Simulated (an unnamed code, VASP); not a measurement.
# LaFePO in two plane-wave programs, part 2 of 2

Wanted: the spread between two codes on one cell, functional and k mesh. The two relaxations start from unlike cells of this crystal (the structure described is the unnamed code's start), so only their ends are compared.

VASP 6.6.1 and the unnamed code.

So far: Starting point; VASP: relaxation of cell and atoms, PBE.

**3. The unnamed code: relaxation of cell and atoms, PBE**

Level of this step: the unnamed code beside VASP: Kohn-Sham DFT, plane waves, PBE (unnamed code).

The unnamed code runs on its default PAW (the set named soft_2) files.

Its own start cell and the same functional, mesh and smearing now go to the unnamed code, which takes its cutoff from its data sets.

Input file input.yaml:

```yaml
crystal:
  lattice:
    - [4.068879, 0.0, 0.0]
    - [0.0, 4.068879, 0.0]
    - [0.0, 0.0, 9.084981]
  atoms:
    - { symbol: La, position: [0.5, 0.0, 0.135151] }
    - { symbol: La, position: [0.0, 0.5, 0.864849] }
    - { symbol: Fe, position: [0.0, 0.0, 0.5], spin: 4.0 }
    - { symbol: Fe, position: [0.5, 0.5, 0.5], spin: -4.0 }
    - { symbol: P, position: [0.5, 0.0, 0.665753] }
    - { symbol: P, position: [0.0, 0.5, 0.334247] }
    - { symbol: O, position: [0.0, 0.0, 0.0] }
    - { symbol: O, position: [0.5, 0.5, 0.0] }
magnetization:
  spin_polarized: true
kpoints:
  mp_grid: { grid: [8, 8, 4] }
scf:
  occupations: { method: fermi_dirac, width: 0.1 }
hamiltonian:
  xc: pbe
  pseudopotentials: { kind: paw }
output:
  forces: true
  stress: true
relax:
  f_tol: 0.01
  max_steps: 60
  cell: {}
```

Run with:

```sh
$ dft run input.yaml --threads 4 --pin off --max-ram 8192MiB --backend cpu --events-out ev --progress --plain --runs-dir out
```

Numbers of over 12 decimals in the logs are rounded to 6 here.

The log of the run:

```text
Engine: dft, x86_64-unknown-linux-gnu
Pseudopotentials: kind: paw
Pseudopotential: La, paw, valence charge 11, recommended cutoff 420 eV (normal), La.paw
Pseudopotential: Fe, paw, valence charge 16, recommended cutoff 420 eV (normal), Fe.paw
Pseudopotential: P, paw, valence charge 5, recommended cutoff 420 eV (normal), P.paw
Pseudopotential: O, paw, valence charge 6, recommended cutoff 420 eV (normal), O.paw
Functional definition: PBE
  parameter kappa = 0.804
  parameter beta = 0.066725
  exchange = pbe_x(kappa = kappa, mu = beta*pi^2/3)
  correlation = pbe_c(beta = beta)
Crystal: 8 atoms, lattice volume = 150.409 Å³
Basis set: ecut = 420 eV, 2967 PW (Γ), exchange–correlation on 60×60×128 points (8 copies of the dense FFT grid, shifted against one another)
Bands: 51, of which v1, the nominal top of the filled ones, is band 38 counted from 1 (37 counted from 0)
Symmetry: 8 space group operations
Space group: P-4m2 (ITA 115), of the structure as read, at distance tolerance 5.3e-5 Å
Magnetic group: BNS 129.418 (UNI 1078), of the structure as read, at distance tolerance 5.3e-5 Å
k-points: 45 of 256 (time reversal used)
Non-local potential: La, projectors of the file, l = 0: 3, l = 1: 2, l = 2: 2, l = 3: 3
Non-local potential: Fe, projectors of the file, l = 0: 3, l = 1: 2, l = 2: 3, l = 3: 1
Non-local potential: P, projectors of the file, l = 0: 2, l = 1: 2, l = 2: 2
Non-local potential: O, projectors of the file, l = 0: 2, l = 1: 2, l = 2: 1
PAW form: soft (Blöchl's): semilocal exchange-correlation on the pseudo side does not see the compensation charge
PAW one-centre angular grid: La, 590 points (default); XC on 64 Gauss nodes
PAW one-centre angular grid: Fe, 590 points (default); XC on 64 Gauss nodes
PAW one-centre angular grid: P, 110 points (default); XC on 64 Gauss nodes
PAW one-centre angular grid: O, 110 points (default); XC on 64 Gauss nodes
Initial density: superposition of atomic densities (chi_scale 0.1, normalization cell, long waves kept (reshape's long-wave potential 0.67 eV rms))
Starting moments: Σ|m| = 8 μB on 2 of 8 sites
Starting magnetic order: antiferromagnet; an inversion exchanges its spin sublattices: spin-degenerate at every k-point
Initial wavefunctions: pseudopotential atomic-orbital guess
Functional: x = pbe(κ = 0.804, μ = 0.219515), c = pbe(β = 0.066725)
SCF iter   1: F=—  HF=-24116.317038 eV  |F-HF|=—  |Δ(HF+E_count)|=         —  Δρ=3.46e-2 (↑3.46e-2 ↓3.46e-2)  dr2=6.97e0  dr2_m=3.33e-1  M=-0.000 μB ∫|m|=7.087 μB  β_m=0.30  ethr=3.10e-3  ⟨swp⟩=7.4  Hψ=20032  notcnv=0
Mixer restart at iter 1: flushing history
preconditioner: auto → Kerker (q_TF=auto, 2.435 Å⁻¹)  [metal: Δε(μ)=0.010 eV  Ē_g=9.012 eV  σ=0.100 eV  W_gap=0.03  n_scr=38 (ndim 8)  ℏωp=22.7 eV  f_vac=0.000  D(μ)=6.54/eV (n_scr^D=56)]
spin=Collinear: Kerker preconditioning applied to the charge; magnetization (m = ρ↑ − ρ↓) channel mixes plain (no charge-response kernel on spin).
SCF iter   2: F=—  HF=-24115.598265 eV  |F-HF|=—  |Δ(HF+E_count)|=   7.19e-1  Δρ=1.95e-2 (↑1.95e-2 ↓1.95e-2)  dr2=1.90e0  dr2_m=2.90e-1  M=0.000 μB ∫|m|=6.904 μB  β_m=0.42  ethr=3.10e-3  ⟨swp⟩=4.1  Hψ=9752  notcnv=0
SCF iter   3: F=—  HF=-24116.083490 eV  |F-HF|=—  |Δ(HF+E_count)|=   4.85e-1  Δρ=1.59e-2 (↑1.59e-2 ↓1.59e-2)  dr2=1.24e0  dr2_m=2.71e-1  M=0.000 μB ∫|m|=6.589 μB  β_m=0.71  ethr=2.50e-3  ⟨swp⟩=3.8  Hψ=6402  notcnv=0
SCF iter   4: F=—  HF=-24116.591121 eV  |F-HF|=—  |Δ(HF+E_count)|=   5.08e-1  Δρ=1.18e-2 (↑1.17e-2 ↓1.18e-2)  dr2=9.20e-1  dr2_m=1.65e-1  M=-0.000 μB ∫|m|=6.182 μB  β_m=0.73  ethr=1.63e-3  ⟨swp⟩=4.1  Hψ=8377  notcnv=0  defer=3
SCF iter   5: F=—  HF=-24116.602264 eV  |F-HF|=—  |Δ(HF+E_count)|=   1.11e-2  Δρ=5.03e-3 (↑5.03e-3 ↓4.92e-3)  dr2=4.15e-1  dr2_m=1.05e-2  M=-0.001 μB ∫|m|=5.956 μB  β_m=0.71  ethr=1.21e-3  ⟨swp⟩=4.5  Hψ=8467  notcnv=0  defer=6
SCF iter   6: F=—  HF=-24116.582988 eV  |F-HF|=—  |Δ(HF+E_count)|=   1.93e-2  Δρ=4.57e-3 (↑4.53e-3 ↓4.57e-3)  dr2=1.77e-1  dr2_m=6.06e-4  M=-0.001 μB ∫|m|=5.777 μB  β_m=0.66  ethr=5.46e-4  ⟨swp⟩=3.8  Hψ=8670  notcnv=0  defer=6
SCF iter   7: F=—  HF=-24116.563443 eV  |F-HF|=—  |Δ(HF+E_count)|=         —  Δρ=2.31e-3 (↑2.30e-3 ↓2.31e-3)  dr2=7.27e-2  dr2_m=2.84e-4  M=0.001 μB ∫|m|=5.794 μB  β_m=0.66  ethr=2.33e-4  ⟨swp⟩=2.3  Hψ=7117  notcnv=0  defer=2
SCF iter   8: F=—  HF=-24116.558175 eV  |F-HF|=—  |Δ(HF+E_count)|=   5.27e-3  Δρ=2.02e-3 (↑2.02e-3 ↓2.00e-3)  dr2=4.04e-2  dr2_m=4.14e-4  M=0.000 μB ∫|m|=5.795 μB  β_m=0.52  ethr=9.56e-5  ⟨swp⟩=1.6  Hψ=4971  notcnv=0
SCF iter   9: F=—  HF=-24116.554681 eV  |F-HF|=—  |Δ(HF+E_count)|=   3.49e-3  Δρ=1.08e-3 (↑6.61e-4 ↓1.08e-3)  dr2=3.07e-3  dr2_m=6.49e-4  M=0.002 μB ∫|m|=5.814 μB  β_m=0.81  ethr=5.32e-5  ⟨swp⟩=2.3  Hψ=6357  notcnv=0
[...]
the starting moments were not kept: the SCF closed with an absolute magnetisation of 4.6e-5 μB, where they sum to 8 μB in size (2 sites). That is at most 0.1 of that sum. Measured as dr2_m measures the in/out step, that magnetisation stands 1.3e-9 eV from none, at or under the dr2_threshold of 5.8e-8 eV: it is no larger than a step whose dr2_m would equal this threshold.
[...]
spin=Collinear: Kerker preconditioning applied to the charge; magnetization (m = ρ↑ − ρ↓) channel mixes plain (no charge-response kernel on spin).
SCF iter   2: F=—  HF=-24118.178702 eV  |F-HF|=—  |Δ(HF+E_count)|=   2.49e-6  Δρ=1.85e-6 (↑1.84e-6 ↓1.85e-6)  dr2=1.09e-8  dr2_m=2.83e-11  M=-0.000 μB ∫|m|=0.000 μB  β_m=0.39  ethr=1.98e-11  ⟨swp⟩=4.1  Hψ=14216  notcnv=0
SCF iter   3: F=—  HF=-24118.178702 eV  |F-HF|=—  |Δ(HF+E_count)|=  5.02e-10  Δρ=1.06e-6 (↑1.06e-6 ↓1.05e-6)  dr2=1.18e-9  dr2_m=4.48e-11  M=-0.000 μB ∫|m|=0.000 μB  β_m=0.65  ethr=1.43e-11  ⟨swp⟩=2.0  Hψ=6146  notcnv=0
SCF iter   4: F=—  HF=-24118.178702 eV  |F-HF|=—  |Δ(HF+E_count)|=   3.02e-9  Δρ=2.20e-7 (↑2.08e-7 ↓2.20e-7)  dr2=2.66e-10  dr2_m=1.08e-11  M=-0.000 μB ∫|m|=0.000 μB  β_m=0.65  ethr=1.55e-12  ⟨swp⟩=2.0  Hψ=7234  notcnv=0
SCF iter   5: F=—  HF=-24118.178702 eV  |F-HF|=—  |Δ(HF+E_count)|=  3.06e-10  Δρ=2.02e-7 (↑2.02e-7 ↓1.45e-7)  dr2=2.28e-10  dr2_m=2.30e-11  M=-0.000 μB ∫|m|=0.000 μB  β_m=0.83  ethr=1.00e-12  ⟨swp⟩=2.0  Hψ=5591  notcnv=0
SCF iter   6: F=—  HF=-24118.178702 eV  |F-HF|=—  |Δ(HF+E_count)|=  9.46e-11  Δρ=1.88e-7 (↑1.14e-7 ↓1.88e-7)  dr2=1.69e-10  dr2_m=9.96e-12  M=-0.000 μB ∫|m|=0.000 μB  β_m=0.84  ethr=1.00e-12  ⟨swp⟩=2.1  Hψ=5729  notcnv=0
SCF iter   7: F=—  HF=-24118.178702 eV  |F-HF|=—  |Δ(HF+E_count)|=  1.27e-10  Δρ=1.59e-7 (↑1.59e-7 ↓1.15e-7)  dr2=8.55e-11  dr2_m=2.68e-12  M=-0.000 μB ∫|m|=0.000 μB  β_m=0.85  ethr=1.00e-12  ⟨swp⟩=2.1  Hψ=6347  notcnv=0
SCF iter   8: F=—  HF=-24118.178702 eV  |F-HF|=—  |Δ(HF+E_count)|=  8.37e-11  Δρ=1.25e-7 (↑7.38e-8 ↓1.25e-7)  dr2=4.14e-11  dr2_m=3.11e-12  M=-0.000 μB ∫|m|=0.000 μB  β_m=0.69  ethr=1.00e-12  ⟨swp⟩=1.9  Hψ=4926  notcnv=0
SCF iter   9: F=-24118.178702 eV  HF=-24118.178702 eV  |F-HF|=2.91e-11  |Δ(HF+E_count)|=  3.27e-11  Δρ=7.61e-8 (↑5.05e-8 ↓7.61e-8)  dr2=2.91e-11  dr2_m=4.98e-13  M=-0.000 μB ∫|m|=0.000 μB  ethr=1.00e-12  ⟨swp⟩=3.5  Hψ=16832  notcnv=0
the starting moments were not kept: the SCF closed with an absolute magnetisation of 1.0e-5 μB, where they sum to 8 μB in size (2 sites). That is at most 0.1 of that sum. Measured as dr2_m measures the in/out step, that magnetisation stands 7.2e-11 eV from none, at or under the dr2_threshold of 8.0e-11 eV: it is no larger than a step whose dr2_m would equal this threshold.
SCF 11 converged in 9 iterations: F = -24118.178702 eV  dr2 = 2.91e-11
relax step  11: F+E_penalty+E_count = -24118.17870206 eV  Δ(F+E_penalty+E_count) = +1.993e-4 eV  max|allowed force component| = 1.932e-3 eV/Å  Δτ_max = 0.0000 Å  P = -0.006 GPa  Ω = 131.581 Å³  stress off target by 1.68e-2 GPa  SCF on the basis re-selected at this cell (its energy is not comparable with the rows above)  (9 SCF iters)
basis re-selected at this cell: Δ(F+E_penalty+E_count) = +1.993e-4 eV, ΔP = -0.002 GPa vs the last step (what re-selecting the basis moved, of the pressure what is left beyond the Pulay correction that the steps carried, after the strain that the cell walked since its last selection, with what the two solves' SCF thresholds leave and, on support functions, any second-order correction that the steps lacked; it is no m [...]
SCF converged after 9 iterations
Magnetization: -0.0000 μB (38.0000 up, 38.0000 down)
Absolute magnetization: 0.0000 μB (∫|ρ↑−ρ↓|, with the PAW one-centre terms)
Spin contamination: 0.0000 ħ² per cell (⟨S²⟩ above its minimum at these occupations)
Per-site moments (μB) at R_I (Å): [(9.625017846990296e-11, 0.969423), (9.625050499522154e-11, 0.969423), (4.470028072470695e-6, 0.919880), (-4.479743831755936e-6, 0.919880), (-1.5355465747932557e-10, 0.919880), (-1.535543955535165e-10, 0.919880), (-1.80526969670641e-8, 0.969423), (1.7635322238383757e-8, 0.969423)]
Free energy (F): -24118.178702 eV
Harris-Foulkes:  -24118.178702 eV  (|F-HF|=2.91e-11)
Internal energy: -24118.067143 eV  (E = F + TS)
E sigma→0 (E₀):  -24118.122923 eV
Entropy (-TS):   -0.111559 eV (-13.945 meV/atom)
Fermi energy:    12.325082 eV
--- Per-component energies (eV) ---
  E_band       = -571.613735
  E_kinetic    = 1596.013524
  E_local      = -8474.017956  (includes V_loc(G=0)·N_el)
  E_nonlocal   = 786.552128
  E_hartree    = 3624.153919
  E_xc         = -791.837830
  E_vxc        = -917.697118  (∫ρ·V_xc dr)
  E_paw        = -15019.826579  (= ΣΔE_a)
  E_vpaw       = -810.778277  (= ΣTr[D̂ρ^β])
  E_aug_tail   = 0.006535  (compensation charges beyond the density's cutoff)
  E_ewald      = -5839.110884
  E_smearing   = -0.111559  (= −TS)
  E_closure    = 0.000000  (closes the sum)
  Σ components = -24118.178702   (vs F -24118.178702, Δ=0.00e0)
--- Forces (eV/Å), atoms counted from 1 ---
  atom   1  La    -0.00000000     0.00000000    -0.00193185
  atom   2  La     0.00000000    -0.00000000     0.00193185
  atom   3  Fe    -0.00000000     0.00000000     0.00000000
  atom   4  Fe     0.00000000    -0.00000000    -0.00000000
  atom   5  P     -0.00000000     0.00000000     0.00138972
  atom   6  P     -0.00000000    -0.00000000    -0.00138972
  atom   7  O     -0.00000000     0.00000000     0.00000000
  atom   8  O      0.00000000    -0.00000000     0.00000000
  max |Σ_I F_I| component: 1.46e-18 eV/Å
--- Stress (GPa, compression-positive) ---
       -0.000747       0.000000      -0.000000
        0.000000      -0.000747      -0.000000
       -0.000000      -0.000000      -0.016806
  P = ⅓ Tr σ = -0.0061 GPa (-0.061 kbar)
--- Relaxed structure (9 steps of the walk, 8 accepted, 2 SCFs on fresh bases) ---
  F+E_penalty+E_count = -24118.17870206 eV   max|allowed force component| = 1.932e-3 eV/Å   (the final SCF, on the basis selected at the relaxed cell)
  cell:  # Å, volume = 131.5806 Å³
    - [3.930570, 0, 0]
    - [0, 3.930570, 0.0]
    - [0, 0.0, 8.516884]
  atoms:
    - { symbol: La, position: [0.500000, 0, 0.151309] }
    - { symbol: La, position: [0, 0.500000, 0.848691] }
    - { symbol: Fe, position: [0, 0, 0.5] }
    - { symbol: Fe, position: [0.500000, 0.500000, 0.5] }
    - { symbol: P, position: [0.500000, 0, 0.623737] }
    - { symbol: P, position: [0, 0.500000, 0.376263] }
    - { symbol: O, position: [0, 0, 3.818881901848352e-19] }
    - { symbol: O, position: [0.500000, 0.500000, 3.818881901848352e-19] }
```

Elapsed: 7.5 min, on 4 threads of Intel Xeon at 2.70GHz, shared host; peak memory 0.94 GiB.

In the SCF lines HF is the Harris–Foulkes energy and dr2 the Hartree energy of the density residual, in eV; the loop may stop once dr2 is under the threshold and the program's other checks hold. Hψ counts applications of the Hamiltonian.

**4. Comparison**

Known differences besides the potentials themselves: the data sets hold 76 valence electrons in the unnamed code (on its default PAW (the set named soft_2) files) and 60 in VASP; the cutoff is 420 eV in the unnamed code and 600 eV in VASP; the unnamed code adds a Pulay correction to the stress that steers its cell, VASP none. Total energies have different zeros and are not compared.

Both answers:

```
                                         quantity  unnamed   VASP  difference
                                      volume (Å³)  131.58  131.33     +0.19 %
edge a after relaxation, in the typed setting (Å)   3.931   3.931     -0.02 %
edge c after relaxation, in the typed setting (Å)   8.517   8.497     +0.24 %
```

**5. Results**

- difference in edge c after relaxation, in the typed setting (relaxation of cell and atoms, PBE): 0.24 %

What this shows: The difference in edge c after relaxation, in the typed setting is 0.24 % (relaxation of cell and atoms, PBE), within the 1.2 % picked in this series as the mark of a large difference, as far as the stopping tolerances let one tell. The data sets hold unlike numbers of valence electrons (76 in the unnamed code and 60 in VASP), so part of the differences may come from the potentials. How closely two codes agree says nothing of how well the functional describes the real material.

[Lines on the potential files, build, host, timing and source positions are cut from VASP's logs without a mark.]

[Logs are printed without paths, hosts, clocks, repeated set-up lines and the standing remarks that a program may print on its own settings, such as how far it seeks lower states.]

[Hosts, paths, dates, database ids (printed as entryN), source tags and the programs' standing remarks are cut or masked in the printed files.]

[VASP runs that did not converge can be left out without a line of their own.]
